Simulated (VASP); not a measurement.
# CsSnI3 (Pm-3m) in VASP: single point with r2SCAN+rVV10

Aim: the single point of CsSnI3 with r2SCAN+rVV10.

Program: VASP 6.6.1. These are calculated values, not measurements. Logs are shortened: lines on timing, memory, paths and dates and some standing lists are left out, and cuts for length are marked.

## Step 1: The cell of the first run

It takes space group Pm-3m (No. 221, cubic). The conventional cell has a = 6.157 Å, b = 6.157 Å, c = 6.157 Å, α = 90.00°, β = 90.00°, γ = 90.00°. Within 5.7 Å of Cs (site symmetry m-3m) lie 12 I at 4.35 Å and 8 Sn at 5.33 Å. Sn (site symmetry m-3m) has 6 I at 3.08 Å within 4.1 Å. Within 4.1 Å of I (site symmetry 4/mmm) lie 2 Sn at 3.08 Å.

## Step 2: Single point, r2SCAN+rVV10

File POSCAR:

```
CsSnI3
1.0
    6.1572056370      0.0000000000      0.0000000000
    0.0000000000      6.1572056370      0.0000000000
    0.0000000000      0.0000000000      6.1572056370
Cs Sn I
1 1 3
Direct
    0.0000000000      0.0000000000      0.0000000000
    0.5000000000      0.5000000000      0.5000000000
    0.0000000000      0.5000000000      0.5000000000
    0.5000000000      0.0000000000      0.5000000000
    0.5000000000      0.5000000000      0.0000000000
```

File INCAR.step1:

```
PREC = Accurate ; ENCUT = 520
ISMEAR = 0 ; SIGMA = 0.01
LREAL = False ; LASPH = True
NELM = 100 ; NBANDS = 30
GGA = PE ; ALGO = Normal
EDIFF = 1E-4 ; LWAVE = True
LCHARG = False
```

File INCAR.step2:

```
PREC = Accurate ; ENCUT = 520
EDIFF = 1E-6 ; ISMEAR = 0
SIGMA = 0.01 ; LREAL = False
LASPH = True ; NELM = 100
ALGO = Normal ; ISIF = 2
LWAVE = False ; LCHARG = True
METAGGA = R2SCAN ; LMIXTAU = True
LUSE_VDW = True ; IVDW_NL = 2
BPARAM = 11.95 ; CPARAM = 0.0093
LELF = True ; LVHAR = True
NBANDS = 30 ; ISTART = 1
```

File KPOINTS:

```
Automatic mesh
0
Gamma
  6 6 6
```

Potentials or basis: VASP PAW PBE potentials, release 64 (Cs_sv, Sn_d, I).

Run with:

```sh
$ cat potpaw_PBE.64/Cs_sv/POTCAR potpaw_PBE.64/Sn_d/POTCAR potpaw_PBE.64/I/POTCAR > POTCAR
$ cp INCAR.step1 INCAR
$ mpirun -np 1 vasp_std > vasp.out
$ cp INCAR.step2 INCAR
$ mpirun -np 1 vasp_std > vasp.out
```

OUTCAR:

```text
PREC = Accurate
   ENCUT = 520
   EDIFF = 1E-6
   ISMEAR = 0
   LREAL = False
   LASPH = True
   NELM = 100
   ISIF = 2
   METAGGA = R2SCAN
   IVDW_NL = 2
   BPARAM = 11.95
   ISTART = 1

 ion  position               nearest neighbor table
   1  0.000  0.000  0.000-
   2  0.500  0.500  0.500-   3 3.08   4 3.08   5 3.08   5 3.08   4 3.08   3 3.08
   3  0.000  0.500  0.500-   2 3.08   2 3.08
   4  0.500  0.000  0.500-   2 3.08   2 3.08
   5  0.500  0.500  0.000-   2 3.08   2 3.08

  LATTYP: Found a simple cubic cell.
 ALAT       =     6.1572056370

  Lattice vectors:

 A1 = (   6.1572056370,   0.0000000000,   0.0000000000)
 A2 = (   0.0000000000,   6.1572056370,   0.0000000000)
 A3 = (   0.0000000000,   0.0000000000,   6.1572056370)

Analysis of symmetry for initial positions (statically):
=====================================================================
 Subroutine PRICEL returns:
 Original cell was already a primitive cell.

 Routine SETGRP: Setting up the symmetry group for a
 simple cubic supercell.

 Subroutine GETGRP returns: Found 48 space group operations
 (whereof 48 operations were pure point group operations)
 out of a pool of 48 trial point group operations.

The static configuration has the point symmetry O_h .

Analysis of symmetry for dynamics (positions and initial velocities):
=====================================================================
 Subroutine PRICEL returns:
 Original cell was already a primitive cell.

 Routine SETGRP: Setting up the symmetry group for a
 simple cubic supercell.

 Subroutine GETGRP returns: Found 48 space group operations
 (whereof 48 operations were pure point group operations)
 out of a pool of 48 trial point group operations.

The dynamic configuration has the point symmetry O_h .

 Subroutine INISYM returns: Found 48 space group operations
 (whereof 48 operations are pure point group operations),
 and found     1 'primitive' translations

----------------------------------------------------------------------------------------

                                     Primitive cell

  volume of cell :     233.4269

  direct lattice vectors                    reciprocal lattice vectors
     6.157205637  0.000000000  0.000000000     0.162411337  0.000000000  0.000000000
     0.000000000  6.157205637  0.000000000     0.000000000  0.162411337  0.000000000
     0.000000000  0.000000000  6.157205637     0.000000000  0.000000000  0.162411337

  length of vectors
     6.157205637  6.157205637  6.157205637     0.162411337  0.162411337  0.162411337

  position of ions in fractional coordinates (direct lattice)
     0.000000000  0.000000000  0.000000000
     0.500000000  0.500000000  0.500000000
     0.000000000  0.500000000  0.500000000
     0.500000000  0.000000000  0.500000000
     0.500000000  0.500000000  0.000000000

  ion indices of the primitive-cell ions
   primitive index   ion index
                 1           1
                 2           2
                 3           3
                 4           4
                 5           5

----------------------------------------------------------------------------------------

 KPOINTS: Automatic mesh

Automatic generation of k-mesh.
 Grid dimensions read from file:
 generate k-points for:    6    6    6

 Generating k-lattice:

  Cartesian coordinates                     Fractional coordinates (reciprocal lattice)
     0.027068556  0.000000000  0.000000000     0.166666667  0.000000000  0.000000000
     0.000000000  0.027068556  0.000000000     0.000000000  0.166666667  0.000000000
     0.000000000  0.000000000  0.027068556     0.000000000  0.000000000  0.166666667

  Length of vectors
     0.027068556  0.027068556  0.027068556

  Shift w.r.t. Gamma in fractional coordinates (k-lattice)
     0.000000000  0.000000000  0.000000000

 Subroutine IBZKPT returns following result:
 ===========================================

 Found     20 irreducible k-points:

 Following reciprocal coordinates:
            Coordinates               Weight
  0.000000  0.000000  0.000000      1.000000
  0.166667  0.000000  0.000000      6.000000
  0.333333  0.000000  0.000000      6.000000
  0.500000  0.000000  0.000000      3.000000
  0.166667  0.166667  0.000000     12.000000
  0.333333  0.166667  0.000000     24.000000
[... 12 lines left out ...]
  0.500000  0.500000  0.333333      6.000000
  0.500000  0.500000  0.500000      1.000000
   k-points           NKPTS =     20   k-points in BZ     NKDIM =     20   number of bands    NBANDS=     30
   number of dos      NEDOS =    301   number of ions     NIONS =      5
   total plane-waves  NPLWV = 110592
   dimension x,y,z NGX =    48 NGY =   48 NGZ =   48
   dimension x,y,z NGXF=    96 NGYF=   96 NGZF=   96
   ions per type =               1   1   3
   NGX,Y,Z   is equivalent  to a cutoff of  12.96, 12.96, 12.96 a.u.
   NGXF,Y,Z  is equivalent  to a cutoff of  25.92, 25.92, 25.92 a.u.
 SYSTEM =  unknown system
   PREC   = accura    normal or accurate (medium, high low for compatibility)
   ISTART =      1    job   : 0-new  1-cont  2-samecut
   ICHARG =      0    charge: 1-file 2-atom 10-const
   ISPIN  =      1    spin polarized calculation?
   LNONCOLLINEAR =      F non collinear calculations
   LSORBIT =      F    spin-orbit coupling
   LASPH  =      T    aspherical Exc in radial PAW
   ENCUT  =  520.0 eV  38.22 Ry    6.18 a.u.  11.45 11.45 11.45*2*pi/ulx,y,z
   NELM   =    100;   NELMIN=  2; NELMDL=  0     # of ELM steps
   EDIFF  = 0.1E-05   stopping-criterion for ELM
   LREAL  =      F    real-space projection
   EDIFFG = 0.1E-04   stopping-criterion for IOM
   NSW    =      0    number of steps for IOM
   IBRION =     -1    ionic relax: 0-MD 1-quasi-New 2-CG
   NFREE  =      0    steps in history (QN), initial steepest desc. (CG)
   ISIF   =      2    stress and relaxation
   ISYM   =      2    0-nonsym 1-usesym 2-fastsym
   POTIM  = 0.5000    time-step for ionic-motion
   TEBEG  =    0.0;   TEEND  =   0.0 temperature during run
   PSTRESS=    0.0 pullay stress
   NELECT =      44.0000    total number of electrons
   NUPDOWN=      -1.0000    fix difference up-down
   EMIN   =  10.00;   EMAX   =-10.00  energy-range for DOS
   EFERMI =   0.00;   METHOD = LEGACY
   ISMEAR =     0;   SIGMA  =   0.01  broadening in eV -4-tet -1-fermi 0-gaus
   EFERMI_NEDOS =   21; number of points for ismear=-14 and -15
   IALGO  =     38    algorithm
   IMIX   =      4    mixing-type and parameters
     AMIX     =   0.40;   BMIX     =  1.00
     AMIX_MAG =   1.60;   BMIX_MAG =  1.00
  volume/ion in A,a.u.               =      46.69       315.05
  Fermi-wavevector in a.u.,A,eV,Ry     =   0.938661  1.773812 11.987880  0.881084
  Thomas-Fermi vector in A             =   2.065895
   LORBIT       =      0    0 simple, 1 ext, 2 COOP (PROOUT), +10 PAW based schemes
   METAGGA = R2SCAN    functional components
   LHFCALC =     F    Hartree Fock is set to
   AEXX    =    0.0000 exact exchange contribution
   IVDW_NL    =     2    kernel type
   BPARAM     =11.9500
   IVDW    =     0    specifies the selected vdW correction
   LEPSILON=     F    determine dielectric tensor
   LRPA    =     F    only Hartree local field effects (RPA)
 non-spin polarized calculation
 Gauss-broadening in eV      SIGMA  =   0.01
  energy-cutoff  :      520.00
  volume of cell :      233.43
 maximum number of plane-waves:      6355
 NGX is ok and might be reduce to    48
   NGX = 23   NGY = 23   NGZ = 23

 number of electron      44.0000000 magnetization

 Free energy of the ion-electron system (eV)
  ---------------------------------------------------
  ext. energy  EPLUGINS =         0.00000000
  ---------------------------------------------------
  free energy    TOTEN  =      -127.14098132 eV

  energy without entropy =     -127.14098132  energy(sigma->0) =     -127.14098132

 E-fermi :   3.2236     XC(G=0):  -8.0901

 val. band max:        3.1641871299   @ k =   0.5000   0.5000   0.5000
 cond. band min:       3.4506397927   @ k =   0.5000   0.5000   0.5000
 fundamental gap:      0.2864526628
 Fermi energy:         3.2235916122

 k-point     1 :       0.0000    0.0000    0.0000
  band No.  band energies     occupation
      1     -20.0616      2.00000
      2     -19.8615      2.00000
      3     -19.8615      2.00000
      4     -19.8294      2.00000
      5     -19.8294      2.00000
      6     -19.8294      2.00000
[... 22 lines left out ...]
     29       8.1405      0.00000
     30       8.1405      0.00000

 k-point     2 :       0.1667    0.0000    0.0000
  band No.  band energies     occupation
      1     -20.0615      2.00000
      2     -19.8615      2.00000
      3     -19.8609      2.00000
      4     -19.8294      2.00000
      5     -19.8294      2.00000
      6     -19.8294      2.00000
[... 22 lines left out ...]
     29       7.0666      0.00000
     30       8.0545      0.00000

 k-point     3 :       0.3333    0.0000    0.0000
  band No.  band energies     occupation
      1     -20.0612      2.00000
      2     -19.8615      2.00000
      3     -19.8599      2.00000
      4     -19.8295      2.00000
      5     -19.8295      2.00000
      6     -19.8294      2.00000
[... 22 lines left out ...]
     29       7.4837      0.00000
     30       8.0443      0.00000

 k-point     4 :       0.5000    0.0000    0.0000
  band No.  band energies     occupation
      1     -20.0611      2.00000
      2     -19.8614      2.00000
      3     -19.8593      2.00000
      4     -19.8296      2.00000
      5     -19.8296      2.00000
      6     -19.8294      2.00000
[... 22 lines left out ...]
     29       7.7193      0.00000
     30       7.7193      0.00000

 k-point     5 :       0.1667    0.1667    0.0000
  band No.  band energies     occupation
      1     -20.0613      2.00000
      2     -19.8612      2.00000
      3     -19.8607      2.00000
      4     -19.8295      2.00000
      5     -19.8294      2.00000
      6     -19.8294      2.00000
[... 22 lines left out ...]
     29       6.9872      0.00000
     30       7.4299      0.00000
[... 394 lines left out ...]
     29       7.6489      0.00000
     30       8.3629      0.00000

 k-point    18 :       0.5000    0.3333    0.3333
  band No.  band energies     occupation
      1     -20.0604      2.00000
      2     -19.8590      2.00000
      3     -19.8585      2.00000
      4     -19.8297      2.00000
      5     -19.8297      2.00000
      6     -19.8297      2.00000
[... 22 lines left out ...]
     29       7.5596      0.00000
     30       8.0943      0.00000

 k-point    19 :       0.5000    0.5000    0.3333
  band No.  band energies     occupation
      1     -20.0603      2.00000
      2     -19.8588      2.00000
      3     -19.8582      2.00000
      4     -19.8298      2.00000
      5     -19.8297      2.00000
      6     -19.8297      2.00000
[... 22 lines left out ...]
     29       7.3862      0.00000
     30       8.2723      0.00000

 k-point    20 :       0.5000    0.5000    0.5000
  band No.  band energies     occupation
      1     -20.0602      2.00000
      2     -19.8582      2.00000
      3     -19.8582      2.00000
      4     -19.8298      2.00000
      5     -19.8298      2.00000
      6     -19.8298      2.00000
[... 22 lines left out ...]
     29       7.2307      0.00000
     30       8.4864      0.00000

------------------------ aborting loop because EDIFF is reached ----------------------------------------

  FORCE on cell =-STRESS in cart. coord.  units (eV):
  Direction    XX          YY          ZZ          XY          YZ          ZX
  --------------------------------------------------------------------------------------
  -------------------------------------------------------------------------------------
  Total        0.1226712      0.1226712      0.1226712      0.0000000      0.0000000      0.0000000
  in kB        0.8419810      0.8419810      0.8419810      0.0000000      0.0000000      0.0000000
  external PRESSURE =       0.8419810 kB  Pullay stress =       0.0000000 kB

 VOLUME and BASIS-vectors are now :
 -----------------------------------------------------------------------------
  energy-cutoff  :      520.00
  volume of cell :      233.43
      direct lattice vectors                 reciprocal lattice vectors
     6.157205637  0.000000000  0.000000000     0.162411337  0.000000000  0.000000000
     0.000000000  6.157205637  0.000000000     0.000000000  0.162411337  0.000000000
     0.000000000  0.000000000  6.157205637     0.000000000  0.000000000  0.162411337

 POSITION                                       TOTAL-FORCE (eV/Angst)
 -----------------------------------------------------------------------------------
      0.00000      0.00000      0.00000         0.000000      0.000000      0.000000
      3.07860      3.07860      3.07860         0.000000      0.000000      0.000000
      0.00000      3.07860      3.07860         0.000000      0.000000      0.000000
      3.07860      0.00000      3.07860         0.000000      0.000000      0.000000
      3.07860      3.07860      0.00000         0.000000      0.000000      0.000000
 -----------------------------------------------------------------------------------
    total drift:                                0.000000     -0.000000     -0.000000

  FREE ENERGIE OF THE ION-ELECTRON SYSTEM (eV)
  ---------------------------------------------------
  free  energy   TOTEN  =      -127.1409813210 eV

  energy  without entropy=     -127.1409813210  energy(sigma->0) =     -127.14098132
```

Wall time 8 min (1 thread of Intel Xeon Platinum 8375C at 2.90GHz (Ice Lake), shared host); peak memory 0.83 GiB.

What came out:

```
Free energy            : -127.1410 eV
Pressure               : 0.1 GPa
Band gap on the k mesh : 0.29 eV
```

Levels at points of the mesh, in eV from the valence-band top:
```tsv
k point	band 18	band 19	band 20	band 21	band 22	band 23	band 24	band 25	band 26	band 27
(0.00, 0.00, 0.00)	-2.83	-2.83	-2.65	-2.65	-2.65	2.25	2.99	2.99	3.43	3.43
(0.50, 0.00, 0.00)	-3.08	-3.01	-2.79	-2.79	-1.85	1.05	3.86	3.91	4.24	4.26
(0.50, 0.50, 0.00)	-3.15	-3.15	-3.02	-2.19	-0.92	0.73	0.73	4.16	4.34	4.53
(0.50, 0.50, 0.50)	-3.01	-2.18	-2.18	-2.18	0.00	0.29	0.29	0.29	3.06	4.07
```

Caveat: the PAW data sets were made with another functional, which shifts forces and pressure a little; spin-orbit coupling is left out, which moves the levels of the heavy elements.
